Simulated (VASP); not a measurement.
# Si16C15N (a cell with a defect) in VASP: single point with PBE

Aim: the single point of Si16C15N (a cell with a defect) with PBE.

All numbers are computed with VASP 6.6.1; they aren't measurements. Logs are shortened: lines on timing, memory, paths and dates and some standing lists are left out, and cuts for length are marked.

## Step 1: The cell of the first run

The cell holds a defect, 32 atoms: a = 6.188 Å, b = 6.188 Å, c = 10.129 Å, α = 90.00°, β = 90.00°, γ = 120.00°.

## Step 2: Single point, PBE

INCAR reads:

```
SYSTEM = Si16C15N
ALGO = Normal
EDIFF = 1E-6
ENCUT = 520
GGA = PE
GGA_COMPAT = .False.
ISIF = 2
ISMEAR = 0
LASPH = .True.
LCHARG = .True.
LELF = .True.
LREAL = Auto
LVHAR = .True.
LWAVE = .False.
NBANDS = 86
NELECT = 130.0
NELM = 120
PREC = Accurate
SIGMA = 0.01
```

KPOINTS reads:

```
Automatic mesh
0
Gamma
  1 1 1
  0.25 0.25 0.25
```

POSCAR reads:

```
Si16C15N
1.0
    6.1879230296      0.0000000560      0.0000000000
   -3.0939615633      5.3588985123      0.0000000000
    0.0000000000      0.0000000000     10.1287833600
Si C N
16 15 1
Direct
    0.3336696435      0.1671502813      0.9392484841
    0.1659548225      0.3313872879      0.4526086806
    0.0067193912      0.0201260186      0.6853660496
    0.0003729923      0.0034044121      0.1877498981
    0.3304118079      0.6686206173      0.9389361608
    0.1634595327      0.8323312300      0.4360692351
    0.0453793391      0.4490754028      0.6689381247
   -0.0005812634      0.5005467950      0.1878782321
    0.8301744509      0.1674937484      0.9393112522
    0.6654331250      0.3347309113      0.4364014976
    0.4959796502      0.0010922789      0.6894083676
    0.4988197855      0.0003311382      0.1882223152
    0.8306725846      0.6700271790      0.9307234973
    0.6662136141      0.8322623402      0.4370035260
    0.4926856927      0.4995207599      0.6883240269
    0.4961483533      0.4994043912      0.1876134074
    0.3368564098      0.1671323717      0.7543715224
    0.1654051668      0.3352340657      0.2518683143
   -0.0037474371     -0.0108460069      0.4994761016
   -0.0015031375      0.0007809599      0.0006348855
    0.3386317299      0.6758192268      0.7554228881
    0.1655547580      0.8362028028      0.2491459607
   -0.0044787452      0.5021659233      0.4935740415
   -0.0044956254      0.5030978906     -0.0004793978
    0.8198347479      0.1567173010      0.7566023461
    0.6635532412      0.3341805730      0.2493048592
    0.4992399980     -0.0010082120      0.5007009295
    0.4991782647      0.0015327057      0.0042746085
    0.6648430365      0.8343080869      0.2501573552
    0.5086410268      0.5029328367      0.5012957850
    0.4994499166      0.5030732619      0.0003648569
    0.8220711775      0.6801974832      0.7552821309
```

Potentials or basis: VASP PAW PBE potentials, release 64 (Si, C, N).

Launch:

```sh
$ cat potpaw_PBE.64/Si/POTCAR potpaw_PBE.64/C/POTCAR potpaw_PBE.64/N/POTCAR > POTCAR
$ mpirun -np 1 vasp_std > vasp.out
```

OUTCAR:

```text
SYSTEM = Si16C15N
   EDIFF = 1E-6
   ENCUT = 520
   GGA = PE
   ISIF = 2
   ISMEAR = 0
   LASPH = .True.
   LREAL = Auto
   NELECT = 130.0
   NELM = 120
   PREC = Accurate

 ion  position               nearest neighbor table
   1  0.334  0.167  0.939-  17 1.87  28 1.89  20 1.90  31 1.90   9 3.07   5 3.07  16 3.08  11 3.08
                            12 3.09   4 3.09  13 3.09  13 3.10  15 3.10   5 3.11   3 3.11   9 3.12
   2  0.166  0.331  0.453-  23 1.88  19 1.89  30 1.90  18 2.03   7 2.54   3 2.89  15 2.96  10 3.08
                             6 3.08  14 3.09  14 3.10  10 3.11   6 3.11
   3  0.007  0.020  0.685-  25 1.88  19 1.89  17 1.91  32 1.96   7 2.55   2 2.89  15 2.99  11 3.09
                            11 3.10   9 3.10  14 3.11   1 3.11  13 3.11   6 3.13
   4  0.000  0.003  0.188-  22 1.89  18 1.89  20 1.90  29 1.91  16 3.07   8 3.08   1 3.09   6 3.09
                             9 3.09  12 3.09  12 3.09  14 3.10   8 3.11  16 3.12
   5  0.330  0.669  0.939-  21 1.86  24 1.90  31 1.90  28 1.90   1 3.07   8 3.08  12 3.09   9 3.09
                            11 3.09  13 3.09  16 3.09  13 3.10  15 3.10   9 3.10   1 3.11
   6  0.163  0.832  0.436-  19 1.85  23 1.86  22 1.89  27 1.91  14 3.08   8 3.08  10 3.08   2 3.08
                            12 3.09   4 3.09  10 3.11  14 3.11   2 3.11  11 3.12   3 3.13
   7  0.045  0.449  0.669-  23 1.86  21 1.87  25 1.87   2 2.54   3 2.55  15 2.63  11 3.14  10 3.15

   8  0.999  0.501  0.188-  18 1.89  22 1.90  26 1.90  24 1.91  16 3.08   6 3.08   4 3.08   5 3.08
                             9 3.09  10 3.09  12 3.09  12 3.10   4 3.11  16 3.11
   9  0.830  0.167  0.939-  25 1.85  28 1.89  24 1.90  20 1.90   1 3.07  13 3.08  12 3.08   8 3.09
                             4 3.09   5 3.09   5 3.10  11 3.10   3 3.10  13 3.11   1 3.12
  10  0.665  0.335  0.436-  23 1.86  30 1.86  26 1.90  27 1.91  14 3.08   6 3.08   2 3.08  12 3.09
                             8 3.09  16 3.09   6 3.11  14 3.11   2 3.11  11 3.12  15 3.13   7 3.15
  11  0.496  0.001  0.689-  17 1.86  25 1.86  21 1.87  27 1.91   1 3.08   3 3.09   5 3.09  15 3.09
                            15 3.09   9 3.10   3 3.10   6 3.12  10 3.12  14 3.14   7 3.14
  12  0.499  0.000  0.188-  28 1.86  29 1.89  22 1.89  26 1.89   9 3.08   1 3.09  10 3.09   6 3.09
                             5 3.09   8 3.09  16 3.09   4 3.09   4 3.09  14 3.10   8 3.10  16 3.10
  13  0.831  0.670  0.931-  32 1.78  20 1.91  24 1.91  31 1.91  15 3.05   9 3.08   5 3.09   1 3.09
                             1 3.10   5 3.10   9 3.11   3 3.11
  14  0.666  0.832  0.437-  19 1.88  30 1.88  29 1.89  27 1.90  10 3.08   6 3.08  16 3.09   2 3.09
                             4 3.10  12 3.10   2 3.10  15 3.11   3 3.11   6 3.11  10 3.11  11 3.14
  15  0.493  0.500  0.688-  32 1.89  30 1.90  21 1.90  17 1.90   7 2.63   2 2.96   3 2.99  13 3.05
                            11 3.09  11 3.09   5 3.10   1 3.10  14 3.11  10 3.13
  16  0.496  0.499  0.188-  18 1.89  26 1.89  31 1.90  29 1.90   4 3.07   8 3.08   1 3.08  10 3.09
                            12 3.09  14 3.09   5 3.09  12 3.10   8 3.11   4 3.12
  17  0.337  0.167  0.754-  11 1.86   1 1.87  15 1.90   3 1.91
  18  0.165  0.335  0.252-  16 1.89   8 1.89   4 1.89   2 2.03
  19  0.996  0.989  0.499-   6 1.85  14 1.88   3 1.89   2 1.89
  20  0.998  0.001  0.001-   4 1.90   9 1.90   1 1.90  13 1.91
  21  0.339  0.676  0.755-   5 1.86   7 1.87  11 1.87  15 1.90
  22  0.166  0.836  0.249-   4 1.89  12 1.89   6 1.89   8 1.90
  23  0.996  0.502  0.494-   7 1.86  10 1.86   6 1.86   2 1.88
  24  0.996  0.503  1.000-   5 1.90   9 1.90   8 1.91  13 1.91
  25  0.820  0.157  0.757-   9 1.85  11 1.86   7 1.87   3 1.88
  26  0.664  0.334  0.249-  16 1.89  12 1.89  10 1.90   8 1.90
  27  0.499  0.999  0.501-  14 1.90  11 1.91  10 1.91   6 1.91
  28  0.499  0.002  0.004-  12 1.86   9 1.89   1 1.89   5 1.90
  29  0.665  0.834  0.250-  12 1.89  14 1.89  16 1.90   4 1.91
  30  0.509  0.503  0.501-  10 1.86  14 1.88  15 1.90   2 1.90
  31  0.499  0.503  0.000-  16 1.90   5 1.90   1 1.90  13 1.91
  32  0.822  0.680  0.755-  13 1.78  15 1.89   3 1.96

  LATTYP: Found a hexagonal cell.
 ALAT       =     6.1879230296
 C/A-ratio  =     1.6368631787

  Lattice vectors:

 A1 = (   6.1879230296,   0.0000000560,   0.0000000000)
 A2 = (  -3.0939615633,   5.3588985123,   0.0000000000)
 A3 = (   0.0000000000,   0.0000000000,  10.1287833600)

Analysis of symmetry for initial positions (statically):
=====================================================================
 Subroutine PRICEL returns:
 Original cell was already a primitive cell.

 Routine SETGRP: Setting up the symmetry group for a
 hexagonal supercell.

 Subroutine GETGRP returns: Found  1 space group operations
 (whereof  1 operations were pure point group operations)
 out of a pool of 24 trial point group operations.

The static configuration has the point symmetry C_1 .

Analysis of symmetry for dynamics (positions and initial velocities):
=====================================================================
 Subroutine PRICEL returns:
 Original cell was already a primitive cell.

 Routine SETGRP: Setting up the symmetry group for a
 hexagonal supercell.

[... 109 lines left out ...]
     0.186605511  0.186605511  0.098728541

  Shift w.r.t. Gamma in fractional coordinates (k-lattice)
     0.250000000  0.250000000  0.250000000

 Subroutine IBZKPT returns following result:
 ===========================================

 Found      6 irreducible k-points:

 Following reciprocal coordinates:
            Coordinates               Weight
  0.250000  0.250000  0.250000      2.000000
 -0.250000  0.500000  0.250000      2.000000
  0.500000  0.250000  0.250000      2.000000
 -0.250000 -0.250000  0.250000      2.000000
  0.250000  0.500000  0.250000      2.000000
  0.500000 -0.250000  0.250000      2.000000
   k-points           NKPTS =      6   k-points in BZ     NKDIM =      6   number of bands    NBANDS=     86
   number of dos      NEDOS =    301   number of ions     NIONS =     32
   total plane-waves  NPLWV = 184320
   dimension x,y,z NGX =    48 NGY =   48 NGZ =   80
   dimension x,y,z NGXF=    96 NGYF=   96 NGZF=  160
   ions per type =              16  15   1
   NGX,Y,Z   is equivalent  to a cutoff of  12.90, 12.90, 13.13 a.u.
   NGXF,Y,Z  is equivalent  to a cutoff of  25.79, 25.79, 26.26 a.u.
 SYSTEM =  Si16C15N
   PREC   = accura    normal or accurate (medium, high low for compatibility)
   ISTART =      0    job   : 0-new  1-cont  2-samecut
   ICHARG =      2    charge: 1-file 2-atom 10-const
   ISPIN  =      1    spin polarized calculation?
   LNONCOLLINEAR =      F non collinear calculations
   LSORBIT =      F    spin-orbit coupling
   LASPH  =      T    aspherical Exc in radial PAW
   ENCUT  =  520.0 eV  38.22 Ry    6.18 a.u.  11.51 11.51 18.83*2*pi/ulx,y,z
   NELM   =    120;   NELMIN=  2; NELMDL= -5     # of ELM steps
   EDIFF  = 0.1E-05   stopping-criterion for ELM
   LREAL  =      T    real-space projection
   EDIFFG = 0.1E-04   stopping-criterion for IOM
   NSW    =      0    number of steps for IOM
   IBRION =     -1    ionic relax: 0-MD 1-quasi-New 2-CG
   NFREE  =      0    steps in history (QN), initial steepest desc. (CG)
   ISIF   =      2    stress and relaxation
   ISYM   =      2    0-nonsym 1-usesym 2-fastsym
   POTIM  = 0.5000    time-step for ionic-motion
   TEBEG  =    0.0;   TEEND  =   0.0 temperature during run
   PSTRESS=    0.0 pullay stress
   NELECT =     130.0000    total number of electrons
   NUPDOWN=      -1.0000    fix difference up-down
   EMIN   =  10.00;   EMAX   =-10.00  energy-range for DOS
   EFERMI =   0.00;   METHOD = LEGACY
   ISMEAR =     0;   SIGMA  =   0.01  broadening in eV -4-tet -1-fermi 0-gaus
   EFERMI_NEDOS =   21; number of points for ismear=-14 and -15
   IALGO  =     38    algorithm
   IMIX   =      4    mixing-type and parameters
     AMIX     =   0.40;   BMIX     =  1.00
     AMIX_MAG =   1.60;   BMIX_MAG =  1.00
  volume/ion in A,a.u.               =      10.50        70.83
  Fermi-wavevector in a.u.,A,eV,Ry     =   1.193063  2.254562 19.366523  1.423399
  Thomas-Fermi vector in A             =   2.329086
   LORBIT       =      0    0 simple, 1 ext, 2 COOP (PROOUT), +10 PAW based schemes
   GGA     = PE    functional components
   LHFCALC =     F    Hartree Fock is set to
   AEXX    =    0.0000 exact exchange contribution
   IVDW    =     0    specifies the selected vdW correction
   LEPSILON=     F    determine dielectric tensor
   LRPA    =     F    only Hartree local field effects (RPA)
 non-spin polarized calculation
 Gauss-broadening in eV      SIGMA  =   0.01
  energy-cutoff  :      520.00
  volume of cell :      335.88
 maximum number of plane-waves:      9024
 NGX is ok and might be reduce to    48
   NGX = 23   NGY = 23   NGZ = 37

 number of electron     130.0000004 magnetization

 Free energy of the ion-electron system (eV)
  ---------------------------------------------------
  ext. energy  EPLUGINS =         0.00000000
  ---------------------------------------------------
  free energy    TOTEN  =      -234.18666750 eV

  energy without entropy =     -234.18666750  energy(sigma->0) =     -234.18666750

 E-fermi :  10.3602     XC(G=0): -11.3423

 val. band max:       10.2490136952   @ k =   0.5000   0.2500   0.2500
 cond. band min:      11.4244171383   @ k =   0.2500   0.5000   0.2500
 fundamental gap:      1.1754034431
 Fermi energy:        10.3601703009

 k-point     1 :       0.2500    0.2500    0.2500
  band No.  band energies     occupation
      1      -7.2326      2.00000
      2      -6.4437      2.00000
      3      -6.0021      2.00000
      4      -5.6648      2.00000
      5      -5.3811      2.00000
      6      -5.1189      2.00000
[... 469 lines left out ...]
     76      13.5043      0.00000
     77      13.5771      0.00000
 [bands above 77 left out]

------------------------ aborting loop because EDIFF is reached ----------------------------------------

  FORCE on cell =-STRESS in cart. coord.  units (eV):
  Direction    XX          YY          ZZ          XY          YZ          ZX
  --------------------------------------------------------------------------------------
  -------------------------------------------------------------------------------------
  Total        8.1257004      4.0856096     19.8132863     -3.0943405      0.9075953     -1.8351409
  in kB       38.7608835     19.4890079     94.5125276    -14.7604966      4.3293741     -8.7539142
  external PRESSURE =      50.9208064 kB  Pullay stress =       0.0000000 kB

 VOLUME and BASIS-vectors are now :
 -----------------------------------------------------------------------------
  energy-cutoff  :      520.00
  volume of cell :      335.88
      direct lattice vectors                 reciprocal lattice vectors
     6.187923030  0.000000056  0.000000000     0.161605112  0.093302757  0.000000000
    -3.093961563  5.358898512  0.000000000    -0.000000002  0.186605511  0.000000000
     0.000000000  0.000000000 10.128783360     0.000000000  0.000000000  0.098728541

 POSITION                                       TOTAL-FORCE (eV/Angst)
 -----------------------------------------------------------------------------------
      1.54757      0.89574      9.51344        -0.078821      0.069856      0.015401
      0.00162      1.77587      4.58438         0.189849     -0.034910      0.009080
     -0.02069      0.10785      6.94192         0.088137     -0.089142      0.019438
     -0.00823      0.01824      1.90168        -0.121539      0.089267      0.002392
     -0.02412      3.58307      9.51028        -0.018835      0.098429     -0.033770
     -1.56373      4.46038      4.41685         0.232699     -0.135565     -0.032137
[... 24 lines left out ...]
      1.53407      2.69592      0.00370         0.081735     -0.086697     -0.004429
      2.98241      3.64511      7.65009        -0.061592      0.044525     -0.071154
 -----------------------------------------------------------------------------------
    total drift:                                0.037080     -0.021638     -0.038343

  FREE ENERGIE OF THE ION-ELECTRON SYSTEM (eV)
  ---------------------------------------------------
  free  energy   TOTEN  =      -234.1866675018 eV

  energy  without entropy=     -234.1866675018  energy(sigma->0) =     -234.18666750
```

Wall time 5.9 min (1 thread of Intel Xeon 8481C, shared host); peak memory 0.47 GiB.

What came out:

```yaml
Free_energy: -234.1867 eV
Largest_force: 0.344 eV/Å
```

Forces on the atoms (eV/Å):
```
Si  -0.079  0.070  0.015
Si   0.190 -0.035  0.009
Si   0.088 -0.089  0.019
Si  -0.122  0.089  0.002
Si  -0.019  0.098 -0.034
Si   0.233 -0.136 -0.032
Si   0.110  0.028  0.162
Si  -0.110  0.036 -0.021
Si  -0.035  0.043 -0.016
Si   0.158 -0.080 -0.031
Si   0.191 -0.116  0.003
Si  -0.105  0.101 -0.011
Si  -0.053  0.026  0.034
Si   0.131 -0.089  0.047
Si  -0.002  0.032 -0.041
Si  -0.084  0.070 -0.024
C   -0.139 -0.002  0.093
C    0.173 -0.157 -0.010
C   -0.327  0.103  0.026
C    0.019 -0.042 -0.030
C   -0.042 -0.038 -0.068
C    0.131 -0.161  0.066
C   -0.176  0.105 -0.036
C    0.079 -0.025  0.025
C   -0.118  0.191 -0.094
C    0.160 -0.055  0.052
C   -0.140  0.085  0.025
C   -0.039 -0.121  0.017
C    0.113 -0.032 -0.045
C   -0.208  0.143 -0.026
C    0.082 -0.087 -0.004
N   -0.062  0.045 -0.071
```

Caveat: the k points lie up to 0.59 Å⁻¹ apart; the cell carries a net charge on a neutralising background, which shifts energy and pressure; the cell is charged against a uniform background, so pressure and absolute levels hang on convention.
